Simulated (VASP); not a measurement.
# Li in VASP: further runs

Li is run at these levels: PBE; tasks: single point.

Program: VASP 6.6.1. These are calculated values, not measurements. Logs are shortened: lines on timing, memory, paths and dates and some standing lists are left out, and cuts for length are marked.

## 1. The cell of the first run

The structure is cubic, space group Im-3m (No. 229). The conventional cell has a = 3.395 Å, b = 3.395 Å, c = 3.395 Å, α = 90.00°, β = 90.00°, γ = 90.00°. Within 3.9 Å of Li (site symmetry m-3m) lie 14 Li at 2.94 to 3.40 Å.

## 2. Single point, PBE (strain -0.030 along x and y, -0.030 along z)

File INCAR:

```
SYSTEM = Li
ALGO = Normal
EDIFF = 1E-7
ENCUT = 520
GGA = PE
ISIF = 2
ISMEAR = 0
LASPH = .True.
LCHARG = .False.
LREAL = .False.
LWAVE = .False.
NBANDS = 8
NELM = 60
PREC = Accurate
SIGMA = 0.15
```

File KPOINTS:

```
k-points
0
Gamma
  20 20 20
  0 0 0
```

File POSCAR:

```
Li
1.0
   -1.6975000000      1.6975000000      1.6975000000
    1.6975000000     -1.6975000000      1.6975000000
    1.6975000000      1.6975000000     -1.6975000000
Li
1
Direct
    0.0000000000      0.0000000000      0.0000000000
```

Potentials or basis: VASP PAW PBE potentials, release 64 (Li_sv).

On the command line:

```
$ cat potpaw_PBE.64/Li_sv/POTCAR > POTCAR
$ mpirun -np 1 vasp_std > vasp.out
```

OUTCAR:

```text
SYSTEM = Li
   EDIFF = 1E-7
   ENCUT = 520
   GGA = PE
   ISIF = 2
   ISMEAR = 0
   LASPH = .True.
   LREAL = .False.
   NELM = 60
   PREC = Accurate

 ion  position               nearest neighbor table
   1  0.000  0.000  0.000-

  LATTYP: Found a body centered cubic cell.
 ALAT       =     3.3950000000

  Lattice vectors:

 A1 = (  -1.6975000000,   1.6975000000,   1.6975000000)
 A2 = (   1.6975000000,  -1.6975000000,   1.6975000000)
 A3 = (   1.6975000000,   1.6975000000,  -1.6975000000)

Analysis of symmetry for initial positions (statically):
=====================================================================
 Subroutine PRICEL returns:
 Original cell was already a primitive cell.

 Routine SETGRP: Setting up the symmetry group for a
 body centered cubic supercell.

 Subroutine GETGRP returns: Found 48 space group operations
 (whereof 48 operations were pure point group operations)
 out of a pool of 48 trial point group operations.

The static configuration has the point symmetry O_h .

Analysis of symmetry for dynamics (positions and initial velocities):
=====================================================================
 Subroutine PRICEL returns:
 Original cell was already a primitive cell.

 Routine SETGRP: Setting up the symmetry group for a
 body centered cubic supercell.

 Subroutine GETGRP returns: Found 48 space group operations
 (whereof 48 operations were pure point group operations)
 out of a pool of 48 trial point group operations.

The dynamic configuration has the point symmetry O_h .

 Subroutine INISYM returns: Found 48 space group operations
 (whereof 48 operations are pure point group operations),
 and found     1 'primitive' translations

----------------------------------------------------------------------------------------

                                     Primitive cell

  volume of cell :      19.5654

  direct lattice vectors                    reciprocal lattice vectors
    -1.697500000  1.697500000  1.697500000     0.000000000  0.294550810  0.294550810
     1.697500000 -1.697500000  1.697500000     0.294550810  0.000000000  0.294550810
     1.697500000  1.697500000 -1.697500000     0.294550810  0.294550810  0.000000000

  length of vectors
     2.940156246  2.940156246  2.940156246     0.416557750  0.416557750  0.416557750

  position of ions in fractional coordinates (direct lattice)
     0.000000000  0.000000000  0.000000000

  ion indices of the primitive-cell ions
   primitive index   ion index
                 1           1

----------------------------------------------------------------------------------------

 KPOINTS: k-points

Automatic generation of k-mesh.
 Grid dimensions read from file:
 generate k-points for:   20   20   20

 Generating k-lattice:

  Cartesian coordinates                     Fractional coordinates (reciprocal lattice)
     0.000000000  0.014727541  0.014727541     0.050000000  0.000000000  0.000000000
     0.014727541  0.000000000  0.014727541     0.000000000  0.050000000  0.000000000
     0.014727541  0.014727541  0.000000000     0.000000000  0.000000000  0.050000000

  Length of vectors
     0.020827888  0.020827888  0.020827888

  Shift w.r.t. Gamma in fractional coordinates (k-lattice)
     0.000000000  0.000000000  0.000000000

 Subroutine IBZKPT returns following result:
 ===========================================

 Found    256 irreducible k-points:

 Following reciprocal coordinates:
            Coordinates               Weight
  0.000000  0.000000  0.000000      1.000000
  0.050000  0.000000  0.000000     12.000000
  0.100000  0.000000  0.000000     12.000000
  0.150000  0.000000  0.000000     12.000000
  0.200000  0.000000  0.000000     12.000000
  0.250000  0.000000  0.000000     12.000000
[... 16 lines left out ...]
  0.200000  0.100000  0.000000     48.000000
  0.250000  0.100000 -0.000000     48.000000
 [... further k-points ...]
   k-points           NKPTS =    256   k-points in BZ     NKDIM =    256   number of bands    NBANDS=      8
   number of dos      NEDOS =    301   number of ions     NIONS =      1
   total plane-waves  NPLWV =  13824
   dimension x,y,z NGX =    24 NGY =   24 NGZ =   24
   dimension x,y,z NGXF=    48 NGYF=   48 NGZF=   48
   ions per type =               1
   NGX,Y,Z   is equivalent  to a cutoff of  13.57, 13.57, 13.57 a.u.
   NGXF,Y,Z  is equivalent  to a cutoff of  27.14, 27.14, 27.14 a.u.
 SYSTEM =  Li
   PREC   = accura    normal or accurate (medium, high low for compatibility)
   ISTART =      0    job   : 0-new  1-cont  2-samecut
   ICHARG =      2    charge: 1-file 2-atom 10-const
   ISPIN  =      1    spin polarized calculation?
   LNONCOLLINEAR =      F non collinear calculations
   LSORBIT =      F    spin-orbit coupling
   LASPH  =      T    aspherical Exc in radial PAW
   ENCUT  =  520.0 eV  38.22 Ry    6.18 a.u.   5.47  5.47  5.47*2*pi/ulx,y,z
   NELM   =     60;   NELMIN=  2; NELMDL= -5     # of ELM steps
   EDIFF  = 0.1E-06   stopping-criterion for ELM
   LREAL  =      F    real-space projection
   EDIFFG = 0.1E-05   stopping-criterion for IOM
   NSW    =      0    number of steps for IOM
   IBRION =     -1    ionic relax: 0-MD 1-quasi-New 2-CG
   NFREE  =      0    steps in history (QN), initial steepest desc. (CG)
   ISIF   =      2    stress and relaxation
   ISYM   =      2    0-nonsym 1-usesym 2-fastsym
   POTIM  = 0.5000    time-step for ionic-motion
   TEBEG  =    0.0;   TEEND  =   0.0 temperature during run
   PSTRESS=    0.0 pullay stress
   NELECT =       3.0000    total number of electrons
   NUPDOWN=      -1.0000    fix difference up-down
   EMIN   =  10.00;   EMAX   =-10.00  energy-range for DOS
   EFERMI =   0.00;   METHOD = LEGACY
   ISMEAR =     0;   SIGMA  =   0.15  broadening in eV -4-tet -1-fermi 0-gaus
   EFERMI_NEDOS =   21; number of points for ismear=-14 and -15
   IALGO  =     38    algorithm
   IMIX   =      4    mixing-type and parameters
     AMIX     =   0.40;   BMIX     =  1.00
     AMIX_MAG =   1.60;   BMIX_MAG =  1.00
  volume/ion in A,a.u.               =      19.57       132.03
  Fermi-wavevector in a.u.,A,eV,Ry     =   0.876231  1.655837 10.446301  0.767781
  Thomas-Fermi vector in A             =   1.996013
   LORBIT       =      0    0 simple, 1 ext, 2 COOP (PROOUT), +10 PAW based schemes
   GGA     = PE    functional components
   LHFCALC =     F    Hartree Fock is set to
   AEXX    =    0.0000 exact exchange contribution
   IVDW    =     0    specifies the selected vdW correction
   LEPSILON=     F    determine dielectric tensor
   LRPA    =     F    only Hartree local field effects (RPA)
 non-spin polarized calculation
 Gauss-broadening in eV      SIGMA  =   0.15
  energy-cutoff  :      520.00
  volume of cell :       19.57
 maximum number of plane-waves:       543
 NGX is ok and might be reduce to    24
   NGX = 11   NGY = 11   NGZ = 11

 number of electron       3.0000006 magnetization

 Free energy of the ion-electron system (eV)
  ---------------------------------------------------
  ext. energy  EPLUGINS =         0.00000000
  ---------------------------------------------------
  free energy    TOTEN  =        -1.90619443 eV

  energy without entropy =       -1.90084427  energy(sigma->0) =       -1.90351935

 E-fermi :   0.7367     XC(G=0):  -7.1308

 val. band max:        0.7206095512   @ k =   0.3000   0.2000   0.0000
 cond. band min:       0.7415653709   @ k =  -0.4500   0.4500   0.0500
 fundamental gap:      0.0209558197
 Fermi energy:         0.7367026376

 k-point     1 :       0.0000    0.0000    0.0000
  band No.  band energies     occupation
      1     -45.7437      2.00000
      2      -2.8803      2.00000
      3      15.7052      0.00000
      4      15.7052      0.00000
      5      15.7052      0.00000
      6      20.5499      0.00000
      7      20.5499      0.00000
      8      20.5500      0.00000

 k-point     2 :       0.0500    0.0000    0.0000
  band No.  band energies     occupation
      1     -45.7432      2.00000
      2      -2.8327      2.00000
      3      15.3763      0.00000
      4      15.4457      0.00000
      5      15.6185      0.00000
      6      19.6642      0.00000
      7      19.8123      0.00000
      8      20.9193      0.00000

 k-point     3 :       0.1000    0.0000    0.0000
  band No.  band energies     occupation
      1     -45.7416      2.00000
      2      -2.6890      2.00000
      3      14.3781      0.00000
      4      14.8400      0.00000
      5      15.3667      0.00000
      6      18.6292      0.00000
      7      18.7781      0.00000
      8      20.4800      0.00000

 k-point     4 :       0.1500    0.0000    0.0000
  band No.  band energies     occupation
      1     -45.7391      2.00000
      2      -2.4492      2.00000
      3      12.9042      0.00000
      4      14.1294      0.00000
      5      14.9842      0.00000
      6      17.8260      0.00000
      7      18.1080      0.00000
      8      20.3496      0.00000

 k-point     5 :       0.2000    0.0000    0.0000
  band No.  band energies     occupation
      1     -45.7360      2.00000
      2      -2.1136      2.00000
      3      11.2658      0.00000
      4      13.4383      0.00000
      5      14.5322      0.00000
      6      16.9911      0.00000
      7      17.8938      0.00000
      8      20.4920      0.00000
[... 177 lines left out ...]
 k-point    22 :       0.1500    0.1000    0.0000
  band No.  band energies     occupation
      1     -45.7347      2.00000
      2      -1.9688      2.00000
      3      11.2729      0.00000
      4      12.3258      0.00000
      5      13.7902      0.00000
      6      17.8584      0.00000
      7      18.0976      0.00000
      8      20.6575      0.00000

 k-point    23 :       0.2000    0.1000    0.0000
  band No.  band energies     occupation
      1     -45.7314      2.00000
      2      -1.5371      2.00000
      3       9.6723      0.00000
      4      11.7292      0.00000
      5      13.2607      0.00000
      6      17.6798      0.00000
      7      17.9871      0.00000
      8      20.9952      0.00000

 k-point    24 :       0.2500    0.1000   -0.0000
  band No.  band energies     occupation
      1     -45.7281      2.00000
      2      -1.0136      2.00000
      3       8.1439      0.00000
      4      11.2311      0.00000
      5      12.7982      0.00000
      6      17.3506      0.00000
      7      18.0972      0.00000
      8      21.4711      0.00000

 [... further k-points ...]
[... 5 lines left out ...]
  --------------------------------------------------------------------------------------
  -------------------------------------------------------------------------------------
  Total        0.0526190      0.0526190      0.0526190      0.0000000      0.0000000     -0.0000000
  in kB        4.3088727      4.3088727      4.3088727      0.0000000      0.0000000     -0.0000000
  external PRESSURE =       4.3088727 kB  Pullay stress =       0.0000000 kB

 VOLUME and BASIS-vectors are now :
 -----------------------------------------------------------------------------
  energy-cutoff  :      520.00
  volume of cell :       19.57
      direct lattice vectors                 reciprocal lattice vectors
    -1.697500000  1.697500000  1.697500000     0.000000000  0.294550810  0.294550810
     1.697500000 -1.697500000  1.697500000     0.294550810  0.000000000  0.294550810
     1.697500000  1.697500000 -1.697500000     0.294550810  0.294550810  0.000000000

 POSITION                                       TOTAL-FORCE (eV/Angst)
 -----------------------------------------------------------------------------------
      0.00000      0.00000      0.00000        -0.000000      0.000000      0.000000
 -----------------------------------------------------------------------------------
    total drift:                               -0.000000      0.000000      0.000000

  FREE ENERGIE OF THE ION-ELECTRON SYSTEM (eV)
  ---------------------------------------------------
  free  energy   TOTEN  =        -1.9061944255 eV

  energy  without entropy=       -1.9008442702  energy(sigma->0) =       -1.90351935
```

Wall time 10 s (1 thread of Intel Xeon 6975P-C (Granite Rapids), shared host); peak memory 0.15 GiB.

Results:

```
Free energy            : -1.9062 eV
Band gap on the k mesh : zero (an odd number of electrons rules out a gap without spin polarisation)
```

Levels at points of the mesh, in eV from the Fermi level:
| k point | band 1 | band 2 | band 3 | band 4 | band 5 |
| --- | --- | --- | --- | --- | --- |
| (0.00, 0.00, 0.00) | -46.48 | -3.62 | 14.97 | 14.97 | 14.97 |
| (0.50, 0.00, 0.00) | -46.46 | 0.23 | 3.37 | 10.61 | 12.11 |
| (0.50, 0.50, 0.50) | -46.44 | 5.64 | 5.64 | 5.64 | 7.92 |

Caveat: the cell differs from its parent crystal (strain -0.030 along x and y, -0.030 along z); the cutoff is under 1.25 times the usual one of these potentials, so pressure, stress and relaxed cells hold a basis-set (Pulay) error.

## 3. Single point, PBE (strain -0.015 along x and y, -0.015 along z)

File INCAR:

```
PREC     = Accurate       # precision mode
ENCUT    = 520            # plane-wave cutoff, eV
EDIFF    = 1E-7           # SCF threshold, eV
ISMEAR   = 0              # smearing method
SIGMA    = 0.15           # smearing width, eV
LREAL    = False          # projectors in reciprocal space
LASPH    = True           # aspherical terms in the spheres
NELM     = 60             # most SCF steps
ALGO     = Normal         # electronic algorithm
ISIF     = 2              # what is computed and relaxed
LWAVE    = False          # write WAVECAR
LCHARG   = False          # write CHGCAR
GGA      = PE             # functional
NBANDS   = 8              # bands
```

File KPOINTS:

```
regular mesh
0
Gamma
  20 20 20
```

File POSCAR:

```
Li
1.0
   -1.7237500000      1.7237500000      1.7237500000
    1.7237500000     -1.7237500000      1.7237500000
    1.7237500000      1.7237500000     -1.7237500000
Li
1
Direct
    0.0000000000      0.0000000000      0.0000000000
```

Potentials or basis: VASP PAW PBE potentials, release 64 (Li_sv).

On the command line:

```
$ cat potpaw_PBE.64/Li_sv/POTCAR > POTCAR
$ mpirun -np 1 vasp_std > vasp.out
```

Run time: 12 s. Hardware: 1 thread of Intel Xeon 6975P-C (Granite Rapids), shared host; peak memory 0.15 GiB.

Results (log left out):

- Free energy: -1.9074 eV
- Band gap on the k mesh: zero (an odd number of electrons rules out a gap without spin polarisation)

Levels at points of the mesh, in eV from the Fermi level:
```csv
k point,band 1,band 2,band 3,band 4
"(0.00, 0.00, 0.00)",-46.56,-3.56,14.48,14.48
"(0.50, 0.00, 0.00)",-46.54,0.24,3.21,10.28
"(0.50, 0.50, 0.50)",-46.53,5.47,5.47,5.47
```

Caveat: the cell differs from its parent crystal (strain -0.015 along x and y, -0.015 along z); the cutoff is under 1.25 times the usual one of these potentials, so pressure, stress and relaxed cells hold a basis-set (Pulay) error.

## 4. Single point, PBE (strain +0.015 along x and y, +0.015 along z)

File INCAR:

```
SYSTEM = Li
PREC = Accurate
ENCUT = 520
EDIFF = 1E-7
ISMEAR = 0
SIGMA = 0.15
LREAL = .FALSE.
LASPH = .TRUE.
NELM = 100
ALGO = Fast
ISIF = 2
LWAVE = .FALSE.
LCHARG = .FALSE.
GGA = PE
NBANDS = 8
```

File KPOINTS:

```
Automatic mesh
0
G
  20 20 20
  0 0 0
```

File POSCAR:

```
Li
1.0
   -1.7762500000      1.7762500000      1.7762500000
    1.7762500000     -1.7762500000      1.7762500000
    1.7762500000      1.7762500000     -1.7762500000
Li
1
Direct
    0.0000000000      0.0000000000      0.0000000000
```

On the command line:

```
$ cat potpaw_PBE.64/Li_sv/POTCAR > POTCAR
$ mpirun -np 1 vasp_std > vasp.out
```

Wall time 18 s (1 thread of Intel Xeon 6975P-C (Granite Rapids), shared host); peak memory 0.15 GiB.

Results (log left out):

* Free energy: -1.8994 eV
* Band gap on the k mesh: zero (an odd number of electrons rules out a gap without spin polarisation)

Levels at points of the mesh, in eV from the Fermi level:
```csv
k point,band 1,band 2,band 3,band 4,band 5,band 6
"(0.00, 0.00, 0.00)",-46.71,-3.43,13.58,13.58,13.58,18.15
"(0.50, 0.00, 0.00)",-46.70,0.26,2.93,9.65,11.05,12.79
"(0.50, 0.50, 0.50)",-46.69,5.16,5.16,5.16,7.33,7.33
```

Caveat: the cell differs from its parent crystal (strain +0.015 along x and y, +0.015 along z); the cutoff is under 1.25 times the usual one of these potentials, so pressure, stress and relaxed cells hold a basis-set (Pulay) error.

## 5. Single point, PBE (strain +0.030 along x and y, +0.030 along z)

File INCAR:

```
PREC = Accurate
ENCUT = 520
EDIFF = 1E-6
ISMEAR = 0
SIGMA = 0.15
LREAL = F
LASPH = T
NELM = 100
ALGO = Normal
ISIF = 2
LWAVE = F
LCHARG = T
GGA = PE
LELF = T
LVHAR = T
NBANDS = 8
```

File KPOINTS:

```
regular mesh
0
Gamma
  20 20 20
```

File POSCAR:

```
Li
1.0
   -1.8025000000      1.8025000000      1.8025000000
    1.8025000000     -1.8025000000      1.8025000000
    1.8025000000      1.8025000000     -1.8025000000
Li
1
Direct
    0.0000000000      0.0000000000      0.0000000000
```

On the command line:

```
$ cat potpaw_PBE.64/Li_sv/POTCAR > POTCAR
$ mpirun -np 1 vasp_std > vasp.out
```

Wall time 9.4 s (1 thread of Intel Xeon 6975P-C (Granite Rapids), shared host); peak memory 0.15 GiB.

It converged, with:

```yaml
Free_energy: -1.8909 eV
Band_gap_on_the_k_mesh: zero (an odd number of electrons rules out a gap without spin polarisation)
```

Levels at points of the mesh, in eV from the Fermi level:
```csv
k point,band 1,band 2,band 3,band 4,band 5,band 6
"(0.00, 0.00, 0.00)",-46.79,-3.37,13.15,13.15,13.15,17.64
"(0.50, 0.00, 0.00)",-46.78,0.27,2.80,9.36,10.73,12.45
"(0.50, 0.50, 0.50)",-46.77,5.02,5.02,5.02,7.15,7.15
```

Caveat: the cell differs from its parent crystal (strain +0.030 along x and y, +0.030 along z); the cutoff is under 1.25 times the usual one of these potentials, so pressure, stress and relaxed cells hold a basis-set (Pulay) error.

## 6. Single point, PBE (strain -0.030 along x and y, -0.015 along z)

File INCAR:

```
PREC = Accurate
ENCUT = 520
EDIFF = 1E-6
ISMEAR = 0
SIGMA = 0.15
LREAL = False
LASPH = True
NELM = 100
ALGO = Normal
ISIF = 2
LWAVE = False
LCHARG = False
GGA = PE
NBANDS = 8
```

File KPOINTS:

```
Automatic mesh
0
Gamma
  20 20 20
```

File POSCAR:

```
Li
1.0
   -1.6975000000      1.6975000000      1.7237500000
    1.6975000000     -1.6975000000      1.7237500000
    1.6975000000      1.6975000000     -1.7237500000
Li
1
Direct
    0.0000000000      0.0000000000      0.0000000000
```

Potentials or basis: VASP PAW PBE potentials, release 64 (Li_sv).

On the command line:

```
$ cat potpaw_PBE.64/Li_sv/POTCAR > POTCAR
$ mpirun -np 1 vasp_std > vasp.out
```

Wall time 22 s (1 thread of Intel Xeon 6975P-C (Granite Rapids), shared host); peak memory 0.18 GiB.

Results (log left out):

```
Free energy            : -1.9070 eV
Band gap on the k mesh : zero (an odd number of electrons rules out a gap without spin polarisation)
```

Levels at points of the mesh, in eV from the Fermi level:
| k point | band 1 | band 2 | band 3 | band 4 | band 5 |
| --- | --- | --- | --- | --- | --- |
| (0.00, 0.00, 0.00) | -46.51 | -3.60 | 14.75 | 14.83 | 14.83 |
| (0.50, 0.00, 0.00) | -46.48 | 0.21 | 3.28 | 10.57 | 12.08 |
| (0.50, 0.50, 0.00) | -46.48 | 0.28 | 3.38 | 10.36 | 11.79 |
| (0.50, 0.50, 0.50) | -46.47 | 5.36 | 5.70 | 5.70 | 7.74 |

Caveat: the cell differs from its parent crystal (strain -0.030 along x and y, -0.015 along z); the cutoff is under 1.25 times the usual one of these potentials, so pressure, stress and relaxed cells hold a basis-set (Pulay) error.

## 7. Overview

```tsv
cell	gap on the mesh (eV)
a = 2.940 Å, angles 109.5°, 1 atom	none
a = 2.986 Å, angles 109.5°, 1 atom	none
a = 3.077 Å, angles 109.5°, 1 atom	none
a = 3.122 Å, angles 109.5°, 1 atom	none
a = 2.955 Å, angles 109.9, 109.9, 108.6°, 1 atom	none
```

Alike in all rows: task single point; level PBE; potentials or basis VASP PAW PBE potentials, release 64 (Li_sv); no spin polarisation; k mesh 20 × 20 × 20; cutoff (eV) 520; smearing gaussian 0.15 eV.

Caveats: the cutoff is under 1.25 times the usual one of these potentials, so pressure, stress and relaxed cells hold a basis-set (Pulay) error.

Absolute energies hang on the potentials; compare differences alone.
